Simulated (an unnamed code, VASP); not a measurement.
# SrFe2As2 in two plane-wave programs, part 2 of 3

Aim: how closely do two programs agree when they are given the same cell, functional and k mesh? The cell is taken from a series of VASP runs on this material, whose earlier steps may have relaxed, scaled or displaced it; both programs get it as it stands. Other levels of theory on this material are compared in a session of their own.

VASP 6.6.1 and the unnamed code.

So far. Step 2 (VASP: single point, PBE): The run ends at a pressure of -0.95 GPa, with forces up to 0.74 eV/Å.

## 3. The unnamed code: single point, PBE

Level of this step: the unnamed code beside VASP: Kohn-Sham DFT, plane waves, PBE (unnamed code).

The unnamed code runs on its default PAW (the set named soft_2) files.

The same cell, functional, mesh and smearing now go to the unnamed code, which takes its cutoff from its data sets.

File input.yaml:

```yaml
crystal:
  lattice:
    - [0.0, 2.78915, 6.14825]
    - [2.75875, 0.0, 6.14825]
    - [2.75875, 2.78915, 0.0]
  atoms:
    - { symbol: Sr, position: [0.0, 0.0, 0.0] }
    - { symbol: As, position: [0.6388, 0.6388, 0.3612] }
    - { symbol: As, position: [0.3612, 0.3612, 0.6388] }
    - { symbol: Fe, position: [0.25, 0.25, 0.25], spin: 3.0 }
    - { symbol: Fe, position: [0.75, 0.75, 0.75], spin: -3.0 }
hamiltonian:
  xc: pbe
  pseudopotentials: { kind: paw }
magnetization:
  spin_polarized: true
kpoints:
  mp_grid: { grid: [8, 8, 8] }
scf:
  occupations: { method: methfessel_paxton, width: 0.1 }
  n_extra_bands: 10
output:
  forces: true
  stress: true
  eigenvalues: true
  write_density: true
  write_potential: true
  elf: true
  volumetric_format: npy
```

Command:

```bash
$ dft run input.yaml --threads 2 --pin off --max-ram 4608MiB --backend cpu --events-out ev --progress --plain --runs-dir out
```

Numbers of over 12 decimals in the logs are rounded to 6 here.

What it wrote:

```text
scf.n_extra_bands = 10 over 36 filled bands (N_el = 72.0): the run solves 46 bands
Engine: dft, aarch64-unknown-linux-gnu
Pseudopotentials: kind: paw
Pseudopotential: Sr, paw, valence charge 10, recommended cutoff 420 eV (normal), Sr.paw
Pseudopotential: As, paw, valence charge 15, recommended cutoff 420 eV (normal), As.paw
Pseudopotential: Fe, paw, valence charge 16, recommended cutoff 420 eV (normal), Fe.paw
Functional definition: PBE
  parameter kappa = 0.804
  parameter beta = 0.066725
  exchange = pbe_x(kappa = kappa, mu = beta*pi^2/3)
  correlation = pbe_c(beta = beta)
Crystal: 5 atoms, lattice volume = 94.616 Å³
Basis set: ecut = 420 eV, 1889 PW (Γ), exchange–correlation on 96×96×54 points (8 copies of the dense FFT grid, shifted against one another)
Bands: 46, of which v1, the nominal top of the filled ones, is band 36 counted from 1 (35 counted from 0)
Symmetry: 4 space group operations
Space group: F222 (ITA 22), of the structure as read, at distance tolerance 4.6e-5 Å
Magnetic group: BNS 69.525 (UNI 623), of the structure as read, at distance tolerance 4.6e-5 Å
k-points: 95 of 512 (time reversal used)
Non-local potential: Sr, projectors of the file, l = 0: 3, l = 1: 2, l = 2: 2
Non-local potential: As, projectors of the file, l = 0: 2, l = 1: 2, l = 2: 3, l = 3: 1
Non-local potential: Fe, projectors of the file, l = 0: 3, l = 1: 2, l = 2: 3, l = 3: 1
PAW form: soft (Blöchl's): semilocal exchange-correlation on the pseudo side does not see the compensation charge
PAW one-centre angular grid: Sr, 110 points (default); XC on 64 Gauss nodes
PAW one-centre angular grid: As, 590 points (default); XC on 64 Gauss nodes
PAW one-centre angular grid: Fe, 590 points (default); XC on 64 Gauss nodes
Initial density: superposition of atomic densities (chi_scale 0.1, normalization cell, long waves kept (reshape's long-wave potential 0.03 eV rms))
Starting moments: Σ|m| = 6 μB on 2 of 5 sites
Starting magnetic order: antiferromagnet; an inversion exchanges its spin sublattices: spin-degenerate at every k-point
Initial wavefunctions: pseudopotential atomic-orbital guess
Functional: x = pbe(κ = 0.804, μ = 0.219515), c = pbe(β = 0.066725)
iter 1 solved again at ethr=2.80e-3 eV; its pass at ethr=3.10e-3 eV (dr2=2.02e0 eV) is discarded
SCF iter   1: F=—  HF=-22218.825688 eV  |F-HF|=—  |Δ(HF+E_count)|=         —  Δρ=3.07e-2 (↑3.07e-2 ↓3.07e-2)  dr2=2.19e0  dr2_m=4.59e-1  M=-0.000 μB ∫|m|=5.029 μB  β_m=0.30  ethr=2.80e-3  ⟨swp⟩=1.3  Hψ=47874  notcnv=0
Mixer restart at iter 1: flushing history
preconditioner: auto → Kerker (q_TF=auto, 2.607 Å⁻¹)  [metal: Δε(μ)=0.004 eV  Ē_g=9.245 eV  σ=0.100 eV  W_gap=0.02  n_scr=32 (ndim 8)  ℏωp=22.3 eV  f_vac=0.000  D(μ)=7.87/eV (n_scr^D=94)]
spin=Collinear: Kerker preconditioning applied to the charge; magnetization (m = ρ↑ − ρ↓) channel mixes plain (no charge-response kernel on spin).
SCF iter   2: F=—  HF=-22218.916135 eV  |F-HF|=—  |Δ(HF+E_count)|=   9.04e-2  Δρ=2.71e-2 (↑2.71e-2 ↓2.71e-2)  dr2=1.16e0  dr2_m=4.41e-1  M=0.000 μB ∫|m|=4.807 μB  β_m=0.65  ethr=2.80e-3  ⟨swp⟩=2.2  Hψ=10464  notcnv=0  defer=4
SCF iter   3: F=—  HF=-22220.073921 eV  |F-HF|=—  |Δ(HF+E_count)|=    1.16e0  Δρ=2.30e-2 (↑2.29e-2 ↓2.30e-2)  dr2=3.65e-1  dr2_m=4.00e-1  M=0.000 μB ∫|m|=4.212 μB  β_m=0.82  ethr=1.61e-3  ⟨swp⟩=3.6  Hψ=17150  notcnv=0  defer=24
SCF iter   4: F=—  HF=-22220.117620 eV  |F-HF|=—  |Δ(HF+E_count)|=   4.37e-2  Δρ=1.34e-2 (↑1.34e-2 ↓1.34e-2)  dr2=6.69e-1  dr2_m=5.80e-2  M=0.000 μB ∫|m|=3.935 μB  β_m=0.91  ethr=5.08e-4  ⟨swp⟩=2.7  Hψ=17759  notcnv=0  defer=682
SCF iter   5: F=—  HF=-22220.055298 eV  |F-HF|=—  |Δ(HF+E_count)|=   6.23e-2  Δρ=7.69e-3 (↑7.69e-3 ↓7.67e-3)  dr2=1.59e-1  dr2_m=1.13e-2  M=0.000 μB ∫|m|=3.761 μB  β_m=0.75  ethr=5.08e-4  ⟨swp⟩=3.0  Hψ=17498  notcnv=0  defer=680
SCF iter   6: F=—  HF=-22220.058028 eV  |F-HF|=—  |Δ(HF+E_count)|=   2.73e-3  Δρ=3.57e-3 (↑3.56e-3 ↓3.57e-3)  dr2=3.04e-2  dr2_m=3.49e-3  M=-0.000 μB ∫|m|=3.855 μB  β_m=0.88  ethr=2.20e-4  ⟨swp⟩=2.0  Hψ=16522  notcnv=0  defer=714
SCF iter   7: F=—  HF=-22220.058811 eV  |F-HF|=—  |Δ(HF+E_count)|=   7.83e-4  Δρ=1.72e-3 (↑1.72e-3 ↓1.72e-3)  dr2=1.54e-2  dr2_m=2.70e-5  M=-0.000 μB ∫|m|=3.958 μB  β_m=0.85  ethr=4.22e-5  ⟨swp⟩=2.0  Hψ=16376  notcnv=0  defer=714
SCF iter   8: F=—  HF=-22220.059014 eV  |F-HF|=—  |Δ(HF+E_count)|=   2.02e-4  Δρ=1.30e-3 (↑1.30e-3 ↓1.30e-3)  dr2=8.32e-3  dr2_m=2.34e-5  M=0.000 μB ∫|m|=3.964 μB  β_m=0.82  ethr=2.14e-5  ⟨swp⟩=1.0  Hψ=8788  notcnv=0  defer=714
[...]
SCF iter  11: F=—  HF=-22220.046942 eV  |F-HF|=—  |Δ(HF+E_count)|=         —  Δρ=3.39e-4 (↑3.25e-4 ↓3.39e-4)  dr2=4.77e-4  dr2_m=3.62e-5  M=-0.000 μB ∫|m|=3.977 μB  β_m=0.79  ethr=6.44e-8  ⟨swp⟩=2.0  Hψ=10989  notcnv=0  defer=714
Mixer restart at iter 11: flushing history
iteration 11: the input's own smearing fills from here on; a Gaussian of 0.1 eV has filled iterations ahead of it
SCF iter  12: F=—  HF=-22220.047073 eV  |F-HF|=—  |Δ(HF+E_count)|=   1.31e-4  S|Δr|=    0.00e0  Δρ=7.09e-4 (↑6.14e-4 ↓7.09e-4)  dr2=1.40e-3  dr2_m=1.11e-5  M=0.001 μB ∫|m|=3.984 μB  β_m=0.40  ethr=6.44e-8  ⟨swp⟩=2.4  Hψ=15113  notcnv=0  defer=714  recentre
SCF iter  13: F=—  HF=-22220.046932 eV  |F-HF|=—  |Δ(HF+E_count)|=   1.41e-4  S|Δr|=    0.00e0  Δρ=3.45e-4 (↑1.38e-4 ↓3.45e-4)  dr2=2.91e-4  dr2_m=1.85e-5  M=-0.002 μB ∫|m|=3.977 μB  β_m=0.45  ethr=6.44e-8  ⟨swp⟩=2.2  Hψ=15703  notcnv=0  defer=714
SCF iter  14: F=—  HF=-22220.046972 eV  |F-HF|=—  |Δ(HF+E_count)|=   4.07e-5  S|Δr|=    0.00e0  Δρ=7.66e-4 (↑7.66e-4 ↓6.21e-4)  dr2=1.77e-3  dr2_m=7.24e-5  M=0.010 μB ∫|m|=3.978 μB  β_m=0.12  ethr=6.44e-8  ⟨swp⟩=2.0  Hψ=14611  notcnv=0  defer=698  recentre
SCF iter  15: F=—  HF=-22220.046919 eV  |F-HF|=—  |Δ(HF+E_count)|=   5.34e-5  S|Δr|=    0.00e0  Δρ=8.54e-5 (↑8.30e-5 ↓8.54e-5)  dr2=2.16e-5  dr2_m=3.44e-6  M=-0.000 μB ∫|m|=3.979 μB  β_m=0.40  ethr=6.44e-8  ⟨swp⟩=2.0  Hψ=14381  notcnv=0  defer=694
SCF iter  16: F=—  HF=-22220.046921 eV  |F-HF|=—  |Δ(HF+E_count)|=   1.68e-6  S|Δr|=    0.00e0  Δρ=2.05e-5 (↑2.05e-5 ↓1.77e-5)  dr2=9.81e-7  dr2_m=1.42e-7  M=-0.000 μB ∫|m|=3.978 μB  β_m=0.70  ethr=3.00e-8  ⟨swp⟩=2.0  Hψ=13771  notcnv=0  defer=690
SCF iter  17: F=—  HF=-22220.046921 eV  |F-HF|=—  |Δ(HF+E_count)|=   1.20e-7  S|Δr|=    0.00e0  Δρ=1.34e-5 (↑1.34e-5 ↓1.27e-5)  dr2=6.93e-7  dr2_m=1.77e-8  M=0.000 μB ∫|m|=3.978 μB  β_m=0.84  ethr=1.36e-9  ⟨swp⟩=2.0  Hψ=10424  notcnv=0  defer=690
SCF iter  18: F=—  HF=-22220.046921 eV  |F-HF|=—  |Δ(HF+E_count)|=   2.22e-8  S|Δr|=    0.00e0  Δρ=8.26e-6 (↑8.26e-6 ↓8.24e-6)  dr2=2.27e-7  dr2_m=7.98e-9  M=0.000 μB ∫|m|=3.978 μB  β_m=0.83  ethr=9.62e-10  ⟨swp⟩=1.1  Hψ=8058  notcnv=0  defer=690
SCF iter  19: F=-22220.046921 eV  HF=-22220.046921 eV  |F-HF|=2.20e-8  |Δ(HF+E_count)|=   1.44e-8  S|Δr|=    0.00e0  Δρ=4.66e-6 (↑4.66e-6 ↓3.76e-6)  dr2=3.21e-8  dr2_m=7.72e-9  M=-0.000 μB ∫|m|=3.979 μB  ethr=1.39e-10  ⟨swp⟩=14.5  Hψ=59444  notcnv=0
SCF 1 converged in 19 iterations: F = -22220.046921 eV  dr2 = 3.21e-8
  greatest PAW one-centre occupation: 1.002 electrons in one spin orbital (limit 2), on the Fe atom at site 4 (counted from 0), in its partial waves of l = 1
this state was not tested for a lower state beside it, because cold or Methfessel-Paxton smearing, or corrected tetrahedra, fill the levels in a way that the test cannot read (fill_not_monotonic; see scf.lower_state_search)
SCF converged after 19 iterations
Magnetization: -0.0000 μB (36.0000 up, 36.0000 down)
Absolute magnetization: 3.9820 μB (∫|ρ↑−ρ↓|, with the PAW one-centre terms)
Spin contamination: 1.4464 ħ² per cell (⟨S²⟩ above its minimum at these occupations)
Per-site moments (μB) at R_I (Å): [(2.9560892850147852e-8, 1.338161), (1.6683593790905504e-7, 0.986317), (1.6683593795416142e-7, 0.986317), (1.758457, 0.986317), (-1.758464, 0.986317)]
Free energy (F): -22220.046921 eV
Harris-Foulkes:  -22220.046921 eV  (|F-HF|=2.20e-8)
Internal energy: -22220.050933 eV  (E = F + TS)
E sigma→0 (E₀):  -22220.047924 eV
Entropy (-TS):   0.004013 eV (0.803 meV/atom)
Fermi energy:    12.609323 eV
Step filling:    the computed levels leave a gap of 0.0021 eV = 0.0 smearing widths at the electron count; against every level under it full and every level over it empty, smearing changes F+E_penalty+E_count by +0.779 meV and its σ→0 estimate by -0.225 meV
--- Per-component energies (eV) ---
  E_band       = -1063.842765
  E_kinetic    = 1157.609043
  E_local      = -10932.388818  (includes V_loc(G=0)·N_el)
  E_nonlocal   = -698.080352
  E_hartree    = 5107.549069
  E_xc         = -568.620154
  E_vxc        = -625.819043  (∫ρ·V_xc dr)
  E_paw        = -9101.161438  (= ΣΔE_a)
  E_vpaw       = -180.281534  (= ΣTr[D̂ρ^β])
  E_aug_tail   = 0.001677  (compensation charges beyond the density's cutoff)
  E_ewald      = -7184.959961
  E_smearing   = 0.004013  (= −TS)
  E_closure    = -0.000000  (closes the sum)
  Σ components = -22220.046921   (vs F -22220.046921, Δ=0.00e0)
--- Forces (eV/Å), atoms counted from 1 ---
  atom   1  Sr     0.00000000     0.00000000     0.00000000
  atom   2  As     0.00000000     0.00000000     0.74623015
  atom   3  As     0.00000000     0.00000000    -0.74623015
  atom   4  Fe     0.00000000     0.00000000     0.00000000
  atom   5  Fe     0.00000000     0.00000000     0.00000000
  max |Σ_I F_I| component: 1.11e-16 eV/Å
--- Stress (GPa, compression-positive) ---
        0.154311       0.000000       0.000000
        0.000000      -0.935111       0.000000
        0.000000       0.000000      -2.336158
  P = ⅓ Tr σ = -1.0390 GPa (-10.390 kbar)
--- Band table (eV; the first three rows and the last of 190) ---
  k-point 0 ↑: bands = [... 32 lower, 12.2592, 12.4138, 12.4178, 12.4268, 13.3128, 13.3359, 14.8527, 14.8726, ... 6 higher]
  k-point 1 ↑: bands = [... 32 lower, 12.0124, 12.2685, 12.3242, 12.4739, 13.2515, 13.3761, 14.5448, 14.6435, ... 6 higher]
  k-point 2 ↑: bands = [... 32 lower, 11.5857, 12.0667, 12.0843, 12.4897, 13.0047, 13.5625, 14.2936, 14.6504, ... 6 higher]
  k-point 94 ↓: bands = [... 32 lower, 11.5326, 12.5322, 12.5348, 12.5837, 12.7515, 13.3141, 14.1010, 14.8875, ... 6 higher]
```

Run time: 97 s. Hardware: 2 threads of Arm Neoverse V2, shared host; peak memory 0.79 GiB; 3.2 min of CPU time.

In the SCF lines HF is the Harris–Foulkes energy and dr2 the Hartree energy of the density residual, in eV; the loop may stop once dr2 is under the threshold and the program's other checks hold. Hψ counts applications of the Hamiltonian.

The run ends at a pressure of -1.04 GPa, with forces up to 0.75 eV/Å.

## 4. Comparison

Known differences besides the potentials themselves: the data sets hold 72 valence electrons in the unnamed code (default PAW (the set named soft_2) files) and 36 in VASP; the cutoff is 420 eV in the unnamed code and 400 eV in VASP; VASP leaves aspherical gradient terms in its spheres out (LASPH is not set), the unnamed code keeps them; site moments are counted in spheres of each program's own size. Total energies have different zeros and are not compared.

The two programs side by side:

```
          quantity  unnamed  VASP  difference
    pressure (GPa)   -1.04  -0.95       -0.09
moment on Fe4 (μB)    1.76   1.80       -0.04
moment on Fe5 (μB)   -1.76  -1.80       +0.04
```

Forces (eV/Å; atoms numbered as in POSCAR):

```
atom       unnamed x, y, z          VASP x, y, z
 Sr1   0.000, 0.000, 0.000   0.000, 0.000, 0.000
 As2   0.000, 0.000, 0.746   0.000, 0.000, 0.743
 As3  0.000, 0.000, -0.746  0.000, 0.000, -0.743
 Fe4   0.000, 0.000, 0.000   0.000, 0.000, 0.000
 Fe5   0.000, 0.000, 0.000   0.000, 0.000, 0.000
```

The forces differ by 1.2 meV/Å r.m.s., which is 0.5 % of the r.m.s. force of 0.27 eV/Å (both taken over all components). The unnamed code's pressure holds a Pulay correction of 0.03 GPa; VASP's holds none.

## 5. The unnamed code: single point, r2SCAN

With cell and atoms fixed, the geometry can't cause a difference; cores, projectors, grids and the points listed under the comparison can.

The cell is taken from a series of VASP runs on this material, whose earlier steps may have relaxed, scaled or displaced it; both programs get it as it stands.

input.yaml: that of step 3 with these lines changed.

```diff
@@ -12,3 +12,3 @@
 hamiltonian:
-  xc: pbe
+  xc: r2scan
   pseudopotentials: { kind: paw }
```

What it wrote:

```text
[...]
Crystal: 5 atoms, lattice volume = 94.616 Å³
Basis set: ecut = 500 eV, 2391 PW (Γ), exchange–correlation on 200×200×120 points (64 copies of the dense FFT grid, shifted against one another)
Bands: 46, of which v1, the nominal top of the filled ones, is band 36 counted from 1 (35 counted from 0)
Symmetry: 4 space group operations
[...]
k-point 1 ↑: bands = [... 32 lower, 11.5050, 11.9310, 12.0438, 13.2116, 13.5687, 13.6000, 14.7018, 14.8594, ... 6 higher]
  k-point 2 ↑: bands = [... 32 lower, 10.9196, 11.7318, 11.8104, 12.9435, 13.5541, 13.7356, 14.3901, 14.8865, ... 6 higher]
  k-point 94 ↓: bands = [... 32 lower, 10.9429, 12.0999, 12.1032, 12.6727, 13.2176, 13.5644, 14.8581, 14.9262, ... 6 higher]
[key lines of the parts left out:]
SCF converged after 24 iterations
Magnetization: -0.0000 μB (36.0000 up, 36.0000 down)
Free energy (F): -22258.753585 eV
Fermi energy:    12.909951 eV
P = ⅓ Tr σ = 3.5400 GPa (35.400 kbar)
```

It took 4 min on 2 threads; peak memory 1.1 GiB; 7.9 min of CPU time.

The run ends at a pressure of 3.54 GPa, with forces up to 0.033 eV/Å.

## 6. VASP: single point, r2SCAN

The same cell, functional, mesh and smearing now go to VASP, with its own data sets and cutoff.

File INCAR:

```
SYSTEM = SrFe2As2
PREC = Accurate
ENCUT = 400
EDIFF = 1E-06
NELM = 150
ISMEAR = 1
SIGMA = 0.1
LREAL = .FALSE.
ALGO = Normal
METAGGA = R2SCAN
LASPH = .TRUE.
NBANDS = 26
ISPIN = 2
MAGMOM = 0 0 0 3 -3
LMAXMIX = 4
LORBIT = 11
LWAVE = .FALSE.
LCHARG = .FALSE.
KPAR = 4
```

File POSCAR:

```
SrFe2As2
1.0
    0.0000000000      2.7891500000      6.1482500000
    2.7587500000      0.0000000000      6.1482500000
    2.7587500000      2.7891500000      0.0000000000
Sr As Fe
1 2 2
Direct
    0.0000000000      0.0000000000      0.0000000000
    0.6388000000      0.6388000000      0.3612000000
    0.3612000000      0.3612000000      0.6388000000
    0.2500000000      0.2500000000      0.2500000000
    0.7500000000      0.7500000000      0.7500000000
```

File KPOINTS:

```
Automatic mesh
0
Gamma
8 8 8
0 0 0
```

The projector-augmented-wave data sets are Sr_sv, As and Fe (PBE family, release 64).

Command:

```bash
$ mpirun -np 4 vasp_std
```

What it wrote:

```text
[banner, memory and clock lines left out]
running    4 mpi-ranks, on    1 nodes
[...]
|                                                                             |
|               ----> ADVICE to this user running VASP <----                  |
|                                                                             |
|     You enforced a specific xc type in the INCAR file but a different       |
|     [... a line on the potential file left out ...]
|     I HOPE YOU KNOW WHAT YOU ARE DOING!                                     |
|                                                                             |

 LDA part: xc-table for (None), standard interpolation
 POSCAR, INCAR and KPOINTS ok, starting setup
[...]
entering main loop
       N       E                     dE             d eps       ncg     rms          rms(c)
DAV:   1     0.202036772206E+03    0.20204E+03   -0.13565E+04  9880   0.117E+03
DAV:   2    -0.638366984571E+02   -0.26587E+03   -0.25548E+03  9886   0.312E+02
DAV:   3    -0.855764198636E+02   -0.21740E+02   -0.21083E+02 12968   0.970E+01
DAV:   4    -0.868467692061E+02   -0.12703E+01   -0.12542E+01 17184   0.218E+01
[...]
DAV:  68    -0.759760530390E+02   -0.34904E-05   -0.39809E-06  8734   0.154E-02    0.123E-02
DAV:  69    -0.759760542900E+02   -0.12510E-05   -0.20955E-06  5770   0.946E-03    0.122E-02
DAV:  70    -0.759760538948E+02    0.39519E-06   -0.68619E-07  5196   0.915E-03
   1 F= -.75976054E+02 E0= -.75976093E+02  d E =0.118279E-03  mag=    -0.0000
```

Hardware: 4 MPI ranks of AMD EPYC 9R45 (Zen 5), shared host.

From OUTCAR (step 6):

```text
  Total        2.3937739      1.6574145      2.0340201      0.0000000      0.0000000      0.0000000
  in kB       40.5347946     28.0657065     34.4429294      0.0000000      0.0000000      0.0000000
  external PRESSURE =      34.3478102 kB  Pullay stress =       0.0000000 kB

 POSITION                                       TOTAL-FORCE (eV/Angst)
 -----------------------------------------------------------------------------------
      0.00000      0.00000      0.00000         0.000000     -0.000000     -0.000000
      2.75875      2.78915      7.85500         0.000000     -0.000000      0.004955
      2.75875      2.78915      4.44150         0.000000     -0.000000     -0.004955
      1.37938      1.39457      3.07412        -0.000000     -0.000000      0.000000
      4.13813      4.18372      9.22237        -0.000000      0.000000      0.000000
 -----------------------------------------------------------------------------------
    total drift:                                0.000000     -0.000000      0.000000

  FREE ENERGIE OF THE ION-ELECTRON SYSTEM (eV)
  ---------------------------------------------------
  free  energy   TOTEN  =       -75.9760538948 eV

  energy  without entropy=      -75.9761721742  energy(sigma->0) =      -75.97609332

 magnetization (x)
# of ion       s       p       d       tot
------------------------------------------
    1        0.000   0.000   0.000   0.000
    2        0.000   0.000   0.000   0.000
    3        0.000   0.000   0.000   0.000
    4        0.043   0.062   2.578   2.683
    5       -0.043  -0.062  -2.578  -2.683
--------------------------------------------------
tot          0.000   0.000   0.000   0.000

[... 2 parts as in an earlier step ...]

[... 1 further part left out ...]
[key lines of the parts left out:]
E-fermi :   5.4323
```

The run ends at a pressure of 3.43 GPa, with forces up to 0.0050 eV/Å.

## 7. Comparison

What differs besides the data sets and the points named for the pairs above, as far as they apply: VASP keeps PBE cores, the unnamed code makes them for the functional; the cutoff is 500 eV in the unnamed code and 400 eV in VASP. Total energies have different zeros and are not compared.

The two programs side by side:

```
                                        quantity  unnamed  VASP  difference
                                  pressure (GPa)    3.54   3.43       +0.11
pressure without the unnamed code's Pulay correction (GPa)    3.46   3.43       +0.03
                              moment on Fe4 (μB)    2.62   2.68       -0.07
                              moment on Fe5 (μB)   -2.62  -2.68       +0.07
```

At this near-relaxed geometry the largest component of a force difference is 37 meV/Å. The unnamed code's pressure holds a Pulay correction of 0.08 GPa; VASP's holds none.

## 8. The unnamed code: single point, PBEsol, spin-orbit coupling

With cell and atoms fixed, the geometry can't cause a difference; cores, projectors, grids and the points listed under the comparison can.

The cell is taken from a series of VASP runs on this material, whose earlier steps may have relaxed, scaled or displaced it; both programs get it as it stands.

File input.yaml:

```yaml
crystal:
  lattice:
    - [0.0, 2.78915, 6.14825]
    - [2.75875, 0.0, 6.14825]
    - [2.75875, 2.78915, 0.0]
  atoms:
    - { symbol: Sr, position: [0.0, 0.0, 0.0] }
    - { symbol: As, position: [0.6388, 0.6388, 0.3612] }
    - { symbol: As, position: [0.3612, 0.3612, 0.6388] }
    - { symbol: Fe, position: [0.25, 0.25, 0.25], spin: 3.0, spin_axis: [0.0, 0.0, 3.0] }
    - { symbol: Fe, position: [0.75, 0.75, 0.75], spin: 3.0, spin_axis: [0.0, 0.0, -3.0] }
hamiltonian:
  xc: pbesol
  pseudopotentials: { kind: paw_fr }
magnetization:
  noncollinear: true
  spin_orbit: true
kpoints:
  mp_grid: { grid: [6, 6, 6] }
scf:
  occupations: { method: methfessel_paxton, width: 0.1 }
  n_extra_bands: 10
output:
  forces: true
  stress: true
  eigenvalues: true
```

Command:

```bash
$ dft run input.yaml --threads 2 --pin off --max-ram 4608MiB --backend cpu --events-out ev --progress --plain --runs-dir out
```

What it wrote:

```text
[...]
k-point 1: bands = [... 68 lower, 12.1253, 12.1253, 12.3297, 12.3297, 12.9650, 12.9650, 13.2458, 13.2458, ... 6 higher]
  k-point 2: bands = [... 68 lower, 11.8023, 11.8023, 12.2779, 12.2779, 12.7619, 12.7619, 13.4584, 13.4584, ... 6 higher]
  k-point 74: bands = [... 68 lower, 12.2758, 12.2758, 12.3489, 12.3489, 13.1245, 13.1245, 13.3354, 13.3354, ... 6 higher]
[key lines of the parts left out:]
SCF converged after 16 iterations
Magnetization: |M| = 0.0000 μB,  M = (+0.0000, +0.0000, +0.0000) μB
Free energy (F): -22019.854762 eV
Fermi energy:    12.423779 eV
P = ⅓ Tr σ = -5.7112 GPa (-57.112 kbar)
```

It took 2.3 min on 2 threads; peak memory 1.4 GiB.

The run ends at a pressure of -5.71 GPa, with forces up to 1.1 eV/Å.

(Continued in part 3 of 3.)

[Lines on the potential files, build, host, timing and source positions are cut from VASP's logs without a mark.]

[Logs are printed without paths, hosts, clocks, repeated set-up lines and the standing remarks that a program may print on its own settings, such as how far it seeks lower states.]

[Hosts, paths, dates, database ids (printed as entryN), source tags and the programs' standing remarks are cut or masked in the printed files.]
